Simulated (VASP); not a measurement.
# CdAg (R-3m) in VASP: single point with PBEsol

Aim: the single point of CdAg with PBEsol.

All numbers are computed with VASP 6.6.1; they aren't measurements. Logs are shortened: lines on timing, memory, paths and dates and some standing lists are left out, and cuts for length are marked.

## (1) The cell of the first run

It takes space group R-3m (No. 166, trigonal). The conventional cell has a = 3.021 Å, b = 3.021 Å, c = 14.350 Å, α = 90.00°, β = 90.00°, γ = 120.00°. Within 3.9 Å of Cd (site symmetry -3m) lie 6 Ag at 2.96 Å and 6 Cd at 3.02 Å. Ag (site symmetry -3m) has 6 Cd at 2.96 Å and 6 Ag at 3.02 Å within 3.9 Å.

## (2) Single point, PBEsol

The input, POSCAR:

```
CdAg
1.0
    1.5107050000      0.8722060000      4.7833890000
   -1.5107050000      0.8722060000      4.7833890000
    0.0000000000     -1.7444120000      4.7833890000
Cd Ag
1 1
Direct
    0.5000000000      0.5000000000      0.5000000000
    0.0000000000      0.0000000000      0.0000000000
```

The input, INCAR.step1:

```
  PREC = Accurate
  ENCUT = 400
  EDIFF = 1E-6
  ISMEAR = -1
  SIGMA = 0.05
  LREAL = False
  LASPH = True
  NELM = 120
  ALGO = Normal
  ISIF = 2
  LWAVE = False
  LCHARG = True
  LMAXMIX = 4
  GGA = PS
  NBANDS = 18
  GGA_COMPAT = False
  NEDOS = 2001
  LORBIT = 11
```

The input, KPOINTS.step1:

```
regular mesh
0
Gamma
  10 10 10
```

The input, INCAR.step2:

```
  PREC = Accurate
  ENCUT = 400
  EDIFF = 1E-6
  ISMEAR = -5
  SIGMA = 0.05
  LREAL = False
  LASPH = True
  NELM = 120
  ALGO = Normal
  ISIF = 2
  LWAVE = False
  LCHARG = False
  LMAXMIX = 4
  GGA = PS
  LORBIT = 11
  NEDOS = 2001
  ICHARG = 11
  GGA_COMPAT = False
```

The input, KPOINTS.step2:

```
regular mesh
0
Gamma
  15 15 15
```

Potentials or basis: VASP PAW PBE potentials, release 64 (Cd, Ag).

Command:

```console
$ cat potpaw_PBE.64/Cd/POTCAR potpaw_PBE.64/Ag/POTCAR > POTCAR
$ cp INCAR.step1 INCAR
$ cp KPOINTS.step1 KPOINTS
$ mpirun -np 1 vasp_std > vasp.out
$ cp INCAR.step2 INCAR
$ cp KPOINTS.step2 KPOINTS
$ mpirun -np 1 vasp_std > vasp.out
```

OUTCAR:

```text
PREC = Accurate
   ENCUT = 400
   EDIFF = 1E-6
   ISMEAR = -5
   LREAL = False
   LASPH = True
   NELM = 120
   ISIF = 2
   GGA = PS
   LORBIT = 11
   ICHARG = 11

 ion  position               nearest neighbor table
   1  0.500  0.500  0.500-   2 2.96   2 2.96   2 2.96   2 2.96   2 2.96   2 2.96
   2  0.000  0.000  0.000-   1 2.96   1 2.96   1 2.96   1 2.96   1 2.96   1 2.96

  LATTYP: Found a trigonal (rhomboedric) cell.
 ALAT       =     5.0915403591
 COS(alpha) =     0.8239277189

  Lattice vectors:

 A1 = (   1.5107050000,   0.8722060000,   4.7833890000)
 A2 = (  -1.5107050000,   0.8722060000,   4.7833890000)
 A3 = (   0.0000000000,  -1.7444120000,   4.7833890000)

Analysis of symmetry for initial positions (statically):
=====================================================================
 Subroutine PRICEL returns:
 Original cell was already a primitive cell.

 Routine SETGRP: Setting up the symmetry group for a
 trigonal (rhombohedral) supercell.

 Subroutine GETGRP returns: Found 12 space group operations
 (whereof 12 operations were pure point group operations)
 out of a pool of 12 trial point group operations.

The static configuration has the point symmetry D_3d.

Analysis of symmetry for dynamics (positions and initial velocities):
=====================================================================
 Subroutine PRICEL returns:
 Original cell was already a primitive cell.

 Routine SETGRP: Setting up the symmetry group for a
 trigonal (rhombohedral) supercell.

 Subroutine GETGRP returns: Found 12 space group operations
 (whereof 12 operations were pure point group operations)
 out of a pool of 12 trial point group operations.

The dynamic configuration has the point symmetry D_3d.

 Subroutine INISYM returns: Found 12 space group operations
 (whereof 12 operations are pure point group operations),
 and found     1 'primitive' translations

----------------------------------------------------------------------------------------

                                     Primitive cell

  volume of cell :      37.8169

  direct lattice vectors                    reciprocal lattice vectors
     1.510705000  0.872206000  4.783389000     0.330971301  0.191086357  0.069685600
    -1.510705000  0.872206000  4.783389000    -0.330971301  0.191086357  0.069685600
     0.000000000 -1.744412000  4.783389000     0.000000000 -0.382172713  0.069685600

  length of vectors
     5.091540359  5.091540359  5.091540391     0.388474041  0.388474041  0.388474022

  position of ions in fractional coordinates (direct lattice)
     0.500000000  0.500000000  0.500000000
     0.000000000  0.000000000  0.000000000

  ion indices of the primitive-cell ions
   primitive index   ion index
                 1           1
                 2           2

----------------------------------------------------------------------------------------

 KPOINTS: regular mesh

Automatic generation of k-mesh.
 Grid dimensions read from file:
 generate k-points for:   15   15   15

 Generating k-lattice:

  Cartesian coordinates                     Fractional coordinates (reciprocal lattice)
     0.022064753  0.012739090  0.004645707     0.066666667  0.000000000 -0.000000000
    -0.022064753  0.012739090  0.004645707     0.000000000  0.066666667 -0.000000000
     0.000000000 -0.025478181  0.004645707    -0.000000000 -0.000000000  0.066666667

  Length of vectors
     0.025898269  0.025898269  0.025898268

  Shift w.r.t. Gamma in fractional coordinates (k-lattice)
     0.000000000  0.000000000  0.000000000

 TETIRR: Found   1695 inequivalent tetrahedra from    20250

 Subroutine IBZKPT returns following result:
 ===========================================

 Found    344 irreducible k-points:

 Following reciprocal coordinates:
            Coordinates               Weight
  0.000000  0.000000  0.000000      1.000000
  0.066667  0.000000 -0.000000      6.000000
  0.133333  0.000000 -0.000000      6.000000
  0.200000 -0.000000  0.000000      6.000000
  0.266667  0.000000 -0.000000      6.000000
  0.333333  0.000000  0.000000      6.000000
[... 16 lines left out ...]
  0.133333  0.133333 -0.000000      6.000000
  0.200000  0.133333  0.000000     12.000000
 [... further k-points ...]
   k-points           NKPTS =    344   k-points in BZ     NKDIM =    344   number of bands    NBANDS=     15
   number of dos      NEDOS =   2001   number of ions     NIONS =      2
   total plane-waves  NPLWV =  46656
   dimension x,y,z NGX =    36 NGY =   36 NGZ =   36
   dimension x,y,z NGXF=    72 NGYF=   72 NGZF=   72
   ions per type =               1   1
   NGX,Y,Z   is equivalent  to a cutoff of  11.75, 11.75, 11.75 a.u.
   NGXF,Y,Z  is equivalent  to a cutoff of  23.51, 23.51, 23.51 a.u.
 SYSTEM =  unknown system
   PREC   = accura    normal or accurate (medium, high low for compatibility)
   ISTART =      0    job   : 0-new  1-cont  2-samecut
   ICHARG =     11    charge: 1-file 2-atom 10-const
   ISPIN  =      1    spin polarized calculation?
   LNONCOLLINEAR =      F non collinear calculations
   LSORBIT =      F    spin-orbit coupling
   LASPH  =      T    aspherical Exc in radial PAW
   ENCUT  =  400.0 eV  29.40 Ry    5.42 a.u.   8.30  8.30  8.30*2*pi/ulx,y,z
   NELM   =    120;   NELMIN=  2; NELMDL=  0     # of ELM steps
   EDIFF  = 0.1E-05   stopping-criterion for ELM
   LREAL  =      F    real-space projection
[... 7 lines left out ...]
   TEBEG  =    0.0;   TEEND  =   0.0 temperature during run
   PSTRESS=    0.0 pullay stress
   NELECT =      23.0000    total number of electrons
   NUPDOWN=      -1.0000    fix difference up-down
   EMIN   =  10.00;   EMAX   =-10.00  energy-range for DOS
   EFERMI =   0.00;   METHOD = LEGACY
   ISMEAR =    -5;   SIGMA  =   0.05  broadening in eV -4-tet -1-fermi 0-gaus
   EFERMI_NEDOS =   21; number of points for ismear=-14 and -15
   IALGO  =     38    algorithm
   IMIX   =      4    mixing-type and parameters
     AMIX     =   0.40;   BMIX     =  1.00
     AMIX_MAG =   1.60;   BMIX_MAG =  1.00
  volume/ion in A,a.u.               =      18.91       127.60
  Fermi-wavevector in a.u.,A,eV,Ry     =   1.387040  2.621125 26.175963  1.923879
  Thomas-Fermi vector in A             =   2.511298
   LORBIT       =     11    0 simple, 1 ext, 2 COOP (PROOUT), +10 PAW based schemes
   GGA     = PS    functional components
   LHFCALC =     F    Hartree Fock is set to
   AEXX    =    0.0000 exact exchange contribution
   IVDW    =     0    specifies the selected vdW correction
   LEPSILON=     F    determine dielectric tensor
   LRPA    =     F    only Hartree local field effects (RPA)
 non-spin polarized calculation
 Fermi weights with tetrahedron method with Bloechl corrections
  energy-cutoff  :      400.00
  volume of cell :       37.82
 maximum number of plane-waves:       703
 NGX is ok and might be reduce to    36

 number of electron      23.0000002 magnetization

 Free energy of the ion-electron system (eV)
  ---------------------------------------------------
  ext. energy  EPLUGINS =         0.00000000
  ---------------------------------------------------
  free energy    TOTEN  =        -4.59398019 eV

  energy without entropy =       -4.59398019  energy(sigma->0) =       -4.59398019

 E-fermi :   5.4222     XC(G=0): -11.8856

 val. band max:        5.4349368190   @ k =  -0.3333   0.3333   0.0667
 cond. band min:       5.3189864189   @ k =  -0.1333   0.4667   0.0667
 fundamental gap:     -0.1159504001
 Fermi energy:         5.4222499037

 k-point     1 :       0.0000    0.0000    0.0000
  band No.  band energies     occupation
      1      -4.1844      2.00000
      2      -3.7073      2.00000
      3      -3.7073      2.00000
      4      -3.2604      2.00000
      5      -3.1372      2.00000
      6      -3.1372      2.00000
      7      -0.2289      2.00000
      8       0.7268      2.00000
      9       0.7268      2.00000
     10       1.4314      2.00000
     11       1.4314      2.00000
     12       3.9228      2.00000
     13       6.8251      0.00000
     14      19.2083      0.00000
     15      19.8941      0.00000

 k-point     2 :       0.0667    0.0000   -0.0000
  band No.  band energies     occupation
      1      -4.1367      2.00000
      2      -3.7239      2.00000
      3      -3.6689      2.00000
      4      -3.1784      2.00000
      5      -3.1599      2.00000
      6      -3.1417      2.00000
      7      -0.1795      2.00000
      8       0.6953      2.00000
      9       0.7757      2.00000
     10       1.2956      2.00000
     11       1.4161      2.00000
     12       4.1495      2.00000
     13       6.9096      0.00000
     14      18.4772      0.00000
     15      19.4615      0.00000

 k-point     3 :       0.1333    0.0000   -0.0000
  band No.  band energies     occupation
      1      -4.0342      2.00000
      2      -3.7547      2.00000
      3      -3.5597      2.00000
      4      -3.2806      2.00000
      5      -3.1545      2.00000
      6      -2.8557      2.00000
      7      -0.0513      2.00000
      8       0.6235      2.00000
      9       0.9163      2.00000
     10       1.0039      2.00000
     11       1.3727      2.00000
     12       4.6838      2.08246
     13       7.1993      0.00000
     14      16.2790      0.00000
     15      18.7310      0.00000

 k-point     4 :       0.2000   -0.0000    0.0000
  band No.  band energies     occupation
      1      -4.0111      2.00000
      2      -3.7007      2.00000
      3      -3.4266      2.00000
      4      -3.3943      2.00000
      5      -3.1724      2.00000
      6      -2.3259      2.00000
      7       0.0526      2.00000
      8       0.5965      2.00000
      9       0.7325      2.00000
     10       1.1318      2.00000
     11       1.3079      2.00000
     12       5.3091      1.27576
     13       7.7792      0.00000
     14      13.8841      0.00000
     15      17.4009      0.00000
[... 307 lines left out ...]
 k-point    22 :      -0.0667    0.0667    0.0000
  band No.  band energies     occupation
      1      -4.0569      2.00000
      2      -3.7559      2.00000
      3      -3.5973      2.00000
      4      -3.2433      2.00000
      5      -3.1552      2.00000
      6      -2.9691      2.00000
      7      -0.0841      2.00000
      8       0.6345      2.00000
      9       0.8778      2.00000
     10       1.0885      2.00000
     11       1.3933      2.00000
     12       4.6497      2.00000
     13       6.9449      0.00000
     14      17.5733      0.00000
     15      17.6360      0.00000

 k-point    23 :       0.1333    0.1333   -0.0000
  band No.  band energies     occupation
      1      -4.0359      2.00000
      2      -3.7572      2.00000
      3      -3.5586      2.00000
      4      -3.2882      2.00000
      5      -3.1622      2.00000
      6      -2.7929      2.00000
      7      -0.0516      2.00000
      8       0.6210      2.00000
      9       0.9105      2.00000
     10       0.9906      2.00000
     11       1.3971      2.00000
     12       4.2697      2.00000
     13       7.6753      0.00000
     14      16.7520      0.00000
     15      18.1791      0.00000

 k-point    24 :       0.2000    0.1333    0.0000
  band No.  band energies     occupation
      1      -3.9650      2.00000
      2      -3.7833      2.00000
      3      -3.4663      2.00000
      4      -3.3777      2.00000
      5      -3.1799      2.00000
      6      -2.4431      2.00000
      7       0.0640      2.00000
      8       0.5376      2.00000
      9       0.8151      2.00000
     10       1.0695      2.00000
     11       1.3539      2.00000
     12       4.5024      2.08559
     13       8.2054      0.00000
     14      15.7155      0.00000
     15      16.3177      0.00000

 [... further k-points ...]
[... 5 lines left out ...]
  --------------------------------------------------------------------------------------
  -------------------------------------------------------------------------------------
  Total       -0.8342983     -0.8342984     -0.8751411      0.0000000     -0.0000000      0.0000000
  in kB      -35.3464865    -35.3464915    -37.0768641      0.0000000     -0.0000000      0.0000000
  external PRESSURE =     -35.9232807 kB  Pullay stress =       0.0000000 kB

 VOLUME and BASIS-vectors are now :
 -----------------------------------------------------------------------------
  energy-cutoff  :      400.00
  volume of cell :       37.82
      direct lattice vectors                 reciprocal lattice vectors
     1.510705000  0.872206000  4.783389000     0.330971301  0.191086357  0.069685600
    -1.510705000  0.872206000  4.783389000    -0.330971301  0.191086357  0.069685600
     0.000000000 -1.744412000  4.783389000     0.000000000 -0.382172713  0.069685600

 POSITION                                       TOTAL-FORCE (eV/Angst)
 -----------------------------------------------------------------------------------
      0.00000      0.00000      7.17508         0.000000      0.000000     -0.000000
      0.00000      0.00000      0.00000        -0.000000     -0.000000      0.000000
 -----------------------------------------------------------------------------------
    total drift:                                0.000000     -0.000000      0.000000

  FREE ENERGIE OF THE ION-ELECTRON SYSTEM (eV)
  ---------------------------------------------------
  free  energy   TOTEN  =        -4.5939801853 eV

  energy  without entropy=       -4.5939801853  energy(sigma->0) =       -4.59398019

 total charge

# of ion       s       p       d       tot
------------------------------------------
    1        0.511   0.339   9.480  10.331
    2        0.393   0.293   9.136   9.822
--------------------------------------------------
tot          0.905   0.632  18.616  20.153
```

It took 3.5 min on 1 thread of Intel Xeon 8481C, shared host; peak memory 0.32 GiB.

Results:

* Valence electrons inside the program's atomic spheres: Cd 10.33; Ag 9.82

Caveat: the PAW data sets were made with another functional, which shifts forces and pressure a little.
